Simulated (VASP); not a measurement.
A run of VASP 6.6.1 is set up as follows.

The input POSCAR:

```
Li4Ti3O8
1.0
    2.9535650232      1.7052415612      4.7992143864
   -2.9535650232      1.7052415612      4.7992143864
    0.0000000000     -3.4104831224      4.7992143864
Li Ti O
4 3 8
Direct
    0.5000000000      0.5000000000      0.0000000000
    0.5000000000      0.0000000000      0.5000000000
    0.0000000000      0.0000000000      0.0000000000
    0.0000000000      0.5000000000      0.5000000000
    0.5000000000      0.0000000000      0.0000000000
    0.0000000000      0.5000000000      0.0000000000
    0.0000000000      0.0000000000      0.5000000000
    0.2459170000      0.2459170000      0.2459170000
    0.2138080000      0.7546830000      0.7546830000
    0.2453170000      0.2453170000      0.7861920000
    0.2453170000      0.7861920000      0.2453170000
    0.7546830000      0.2138080000      0.7546830000
    0.7546830000      0.7546830000      0.2138080000
    0.7861920000      0.2453170000      0.2453170000
    0.7540830000      0.7540830000      0.7540830000
```

File INCAR.step1:

```
SYSTEM = Li4Ti3O8
  ALGO = Normal
  EDIFF = 1E-4
  ENCUT = 520
  GGA = PE
  ISMEAR = -1
  LASPH = .True.
  LCHARG = .False.
  LREAL = Auto
  LWAVE = .True.
  NBANDS = 61
  NELM = 100
  PREC = Accurate
  SIGMA = 0.02
```

Contents of INCAR.step2:

```
SYSTEM = Li4Ti3O8
  ALGO = Normal
  EDIFF = 1E-8
  ENCUT = 520
  ISIF = 2
  ISMEAR = -1
  ISTART = 1
  LASPH = .True.
  LCHARG = .False.
  LEFG = .True.
  LMIXTAU = .True.
  LREAL = Auto
  LWAVE = .False.
  METAGGA = R2SCAN
  NBANDS = 61
  NELM = 100
  PREC = Accurate
  SIGMA = 0.02
```

Contents of KPOINTS:

```
k-points
0
Gamma
  5 5 5
  0 0 0
```

Potentials or basis: VASP PAW PBE potentials, release 64 (Li_sv, Ti_sv, O).

Launch:

```console
$ cat potpaw_PBE.64/Li_sv/POTCAR potpaw_PBE.64/Ti_sv/POTCAR potpaw_PBE.64/O/POTCAR > POTCAR
$ cp INCAR.step1 INCAR
$ mpirun -np 1 vasp_std > vasp.out
$ cp INCAR.step2 INCAR
$ mpirun -np 1 vasp_std > vasp.out
```

**Question.** Predict the band gap on the k mesh.

**Answer.** 2.17 eV, indirect (least direct gap 2.41 eV).

**Question.** Estimate the largest force.

**Answer.** 0.318 eV/Å.

Forces on the atoms (eV/Å):
```
Li   0.000  0.000  0.000
Li   0.000  0.000  0.000
Li   0.000  0.000  0.000
Li   0.000  0.000  0.000
Ti   0.000  0.000  0.000
Ti   0.000  0.000  0.000
Ti   0.000  0.000  0.000
O    0.000  0.000 -0.280
O   -0.208 -0.120 -0.208
O    0.000 -0.240  0.208
O   -0.208  0.120  0.208
O    0.208 -0.120 -0.208
O    0.000  0.240 -0.208
O    0.208  0.120  0.208
O    0.000  0.000  0.280
```

Caveat: the PAW data sets were made with another functional, which shifts forces and pressure a little; an odd mesh through Γ misses points on the zone boundary, where band edges often lie. r2SCAN opens gaps a little over a GGA but as a rule still falls short of measured ones.

Time and hardware: the VASP run behind this (15 atoms in its input) took 17 min on one MPI rank of Intel Xeon Platinum 8488C (Sapphire Rapids). The host was shared, so the time is rough.
